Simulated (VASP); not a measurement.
# BaTe (Pm-3m) in VASP: single point with LDA

Aim: the single point of BaTe with LDA.

All numbers are computed with VASP 6.6.1; they aren't measurements. Logs are shortened: lines on timing, memory, paths and dates and some standing lists are left out, and cuts for length are marked.

## 1. The cell of the first run

The structure is cubic, space group Pm-3m (No. 221). Conventional cell: a = 4.124 Å, b = 4.124 Å, c = 4.124 Å, α = 90.00°, β = 90.00°, γ = 90.00°. Ba (site symmetry m-3m) has 8 Te at 3.57 Å and 6 Ba at 4.12 Å within 4.7 Å. Te (site symmetry m-3m) has 8 Ba at 3.57 Å and 6 Te at 4.12 Å within 4.7 Å.

## 2. Single point, LDA

INCAR

```
  PREC = Accurate
  ENCUT = 520
  EDIFF = 1E-7
  ISMEAR = 0
  SIGMA = 0.01
  LREAL = False
  LASPH = True
  NELM = 100
  ALGO = Normal
  ISIF = 2
  LWAVE = False
  LCHARG = False
  NBANDS = 15
```

KPOINTS

```
regular mesh
0
Gamma
  8 8 8
```

POSCAR

```
BaTe
1.0
    4.1239728730      0.0000000000      0.0000000000
    0.0000000000      4.1239728730      0.0000000000
    0.0000000000      0.0000000000      4.1239728730
Ba Te
1 1
Direct
    0.0000000000      0.0000000000      0.0000000000
    0.5000000000      0.5000000000      0.5000000000
```

Potentials or basis: VASP PAW LDA potentials, release 64 (Ba_sv, Te).

On the command line:

```bash
$ cat potpaw_LDA.64/Ba_sv/POTCAR potpaw_LDA.64/Te/POTCAR > POTCAR
$ mpirun -np 1 vasp_std > vasp.out
```

OUTCAR:

```text
PREC = Accurate
   ENCUT = 520
   EDIFF = 1E-7
   ISMEAR = 0
   LREAL = False
   LASPH = True
   NELM = 100
   ISIF = 2

 ion  position               nearest neighbor table
   1  0.000  0.000  0.000-   2 3.57   2 3.57   2 3.57   2 3.57   2 3.57   2 3.57   2 3.57   2 3.57

   2  0.500  0.500  0.500-   1 3.57   1 3.57   1 3.57   1 3.57   1 3.57   1 3.57   1 3.57   1 3.57

  LATTYP: Found a simple cubic cell.
 ALAT       =     4.1239728730

  Lattice vectors:

 A1 = (   4.1239728730,   0.0000000000,   0.0000000000)
 A2 = (   0.0000000000,   4.1239728730,   0.0000000000)
 A3 = (   0.0000000000,   0.0000000000,   4.1239728730)

Analysis of symmetry for initial positions (statically):
=====================================================================
 Subroutine PRICEL returns:
 Original cell was already a primitive cell.

 Routine SETGRP: Setting up the symmetry group for a
 simple cubic supercell.

 Subroutine GETGRP returns: Found 48 space group operations
 (whereof 48 operations were pure point group operations)
 out of a pool of 48 trial point group operations.

The static configuration has the point symmetry O_h .

Analysis of symmetry for dynamics (positions and initial velocities):
=====================================================================
 Subroutine PRICEL returns:
 Original cell was already a primitive cell.

 Routine SETGRP: Setting up the symmetry group for a
 simple cubic supercell.

 Subroutine GETGRP returns: Found 48 space group operations
 (whereof 48 operations were pure point group operations)
 out of a pool of 48 trial point group operations.

The dynamic configuration has the point symmetry O_h .

 Subroutine INISYM returns: Found 48 space group operations
 (whereof 48 operations are pure point group operations),
 and found     1 'primitive' translations

----------------------------------------------------------------------------------------

                                     Primitive cell

  volume of cell :      70.1370

  direct lattice vectors                    reciprocal lattice vectors
     4.123972873  0.000000000  0.000000000     0.242484621  0.000000000  0.000000000
     0.000000000  4.123972873  0.000000000     0.000000000  0.242484621  0.000000000
     0.000000000  0.000000000  4.123972873     0.000000000  0.000000000  0.242484621

  length of vectors
     4.123972873  4.123972873  4.123972873     0.242484621  0.242484621  0.242484621

[... 90 lines left out ...]
   PSTRESS=    0.0 pullay stress
   NELECT =      16.0000    total number of electrons
   NUPDOWN=      -1.0000    fix difference up-down
   EMIN   =  10.00;   EMAX   =-10.00  energy-range for DOS
   EFERMI =   0.00;   METHOD = LEGACY
   ISMEAR =     0;   SIGMA  =   0.01  broadening in eV -4-tet -1-fermi 0-gaus
   EFERMI_NEDOS =   21; number of points for ismear=-14 and -15
   IALGO  =     38    algorithm
   IMIX   =      4    mixing-type and parameters
     AMIX     =   0.40;   BMIX     =  1.00
     AMIX_MAG =   1.60;   BMIX_MAG =  1.00
  volume/ion in A,a.u.               =      35.07       236.65
  Fermi-wavevector in a.u.,A,eV,Ry     =   1.000305  1.890302 13.614122  1.000610
  Thomas-Fermi vector in A             =   2.132652
   LORBIT       =      0    0 simple, 1 ext, 2 COOP (PROOUT), +10 PAW based schemes
   GGA     = CA    functional components
   LHFCALC =     F    Hartree Fock is set to
   AEXX    =    0.0000 exact exchange contribution
   IVDW    =     0    specifies the selected vdW correction
   LEPSILON=     F    determine dielectric tensor
   LRPA    =     F    only Hartree local field effects (RPA)
 non-spin polarized calculation
 Gauss-broadening in eV      SIGMA  =   0.01
  energy-cutoff  :      520.00
  volume of cell :       70.14
 maximum number of plane-waves:      1924
 NGX is ok and might be reduce to    32
   NGX = 15   NGY = 15   NGZ = 15

 number of electron      16.0000000 magnetization

 Free energy of the ion-electron system (eV)
  ---------------------------------------------------
  ext. energy  EPLUGINS =         0.00000000
  ---------------------------------------------------
  free energy    TOTEN  =        -9.37689962 eV

  energy without entropy =       -9.37689962  energy(sigma->0) =       -9.37689962

 E-fermi :   4.4746     XC(G=0):  -9.4625

 val. band max:        4.4116632673   @ k =   0.5000   0.5000   0.0000
 cond. band min:       4.8224563851   @ k =   0.0000   0.0000   0.0000
 fundamental gap:      0.4107931178
 Fermi energy:         4.4746169402

 k-point     1 :       0.0000    0.0000    0.0000
  band No.  band energies     occupation
      1     -23.4947      2.00000
      2      -8.5290      2.00000
      3      -8.5290      2.00000
      4      -8.5290      2.00000
      5      -6.3452      2.00000
      6       4.0412      2.00000
      7       4.0412      2.00000
      8       4.0412      2.00000
      9       4.8225      0.00000
     10       4.8225      0.00000
     11       7.1346      0.00000
     12       9.1289      0.00000
     13       9.1289      0.00000
     14       9.1289      0.00000
[... 401 lines left out ...]
      2      -9.0635      2.00000
      3      -8.9359      2.00000
      4      -8.4868      2.00000
      5      -5.5821      2.00000
      6       1.8276      2.00000
      7       2.1207      2.00000
      8       3.5853      2.00000
      9       5.7842      0.00000
     10       7.3156      0.00000
     11       7.5579      0.00000
     12       8.6117      0.00000
     13      10.2144      0.00000
     14      11.4746      0.00000
     15      12.4080      0.00000

 [... further k-points ...]

------------------------ aborting loop because EDIFF is reached ----------------------------------------

  FORCE on cell =-STRESS in cart. coord.  units (eV):
  Direction    XX          YY          ZZ          XY          YZ          ZX
  --------------------------------------------------------------------------------------
  -------------------------------------------------------------------------------------
  Total        0.2046052      0.2046052      0.2046052      0.0000000      0.0000000      0.0000000
  in kB        4.6739041      4.6739041      4.6739041      0.0000000      0.0000000      0.0000000
  external PRESSURE =       4.6739041 kB  Pullay stress =       0.0000000 kB

 VOLUME and BASIS-vectors are now :
 -----------------------------------------------------------------------------
  energy-cutoff  :      520.00
  volume of cell :       70.14
      direct lattice vectors                 reciprocal lattice vectors
     4.123972873  0.000000000  0.000000000     0.242484621  0.000000000  0.000000000
     0.000000000  4.123972873  0.000000000     0.000000000  0.242484621  0.000000000
     0.000000000  0.000000000  4.123972873     0.000000000  0.000000000  0.242484621

 POSITION                                       TOTAL-FORCE (eV/Angst)
 -----------------------------------------------------------------------------------
      0.00000      0.00000      0.00000         0.000000      0.000000      0.000000
      2.06199      2.06199      2.06199         0.000000      0.000000      0.000000
 -----------------------------------------------------------------------------------
    total drift:                                0.000000      0.000000     -0.000000

  FREE ENERGIE OF THE ION-ELECTRON SYSTEM (eV)
  ---------------------------------------------------
  free  energy   TOTEN  =        -9.3768996185 eV

  energy  without entropy=       -9.3768996185  energy(sigma->0) =       -9.37689962
```

Wall time 29 s (1 thread of Intel Xeon Platinum 8259CL at 2.50GHz (Skylake/Cascade Lake), shared host); peak memory 0.17 GiB.

Results:

| Item | Value |
| --- | --- |
| Free energy | -9.3769 eV |
| Pressure | 0.5 GPa |
| Band gap on the k mesh | 0.41 eV (least direct gap 0.74 eV) |

Levels at points of the mesh, in eV from the valence-band top:
```csv
k point,band 4,band 5,band 6,band 7,band 8,band 9,band 10,band 11,band 12,band 13
"(0.00, 0.00, 0.00)",-12.94,-10.76,-0.37,-0.37,-0.37,0.41,0.41,2.72,4.72,4.72
"(0.50, 0.00, 0.00)",-12.86,-9.70,-3.79,-1.04,-1.04,1.28,4.69,5.17,5.23,5.36
"(0.50, 0.50, 0.00)",-12.81,-10.11,-2.18,-2.18,0.00,0.74,2.56,2.84,2.84,6.64
"(0.50, 0.50, 0.50)",-13.32,-9.62,-3.34,-3.34,-3.34,5.01,5.01,5.01,6.84,6.86
```

Caveat: spin-orbit coupling is left out, which moves the levels of the heavy elements. A k mesh can miss the band edges.
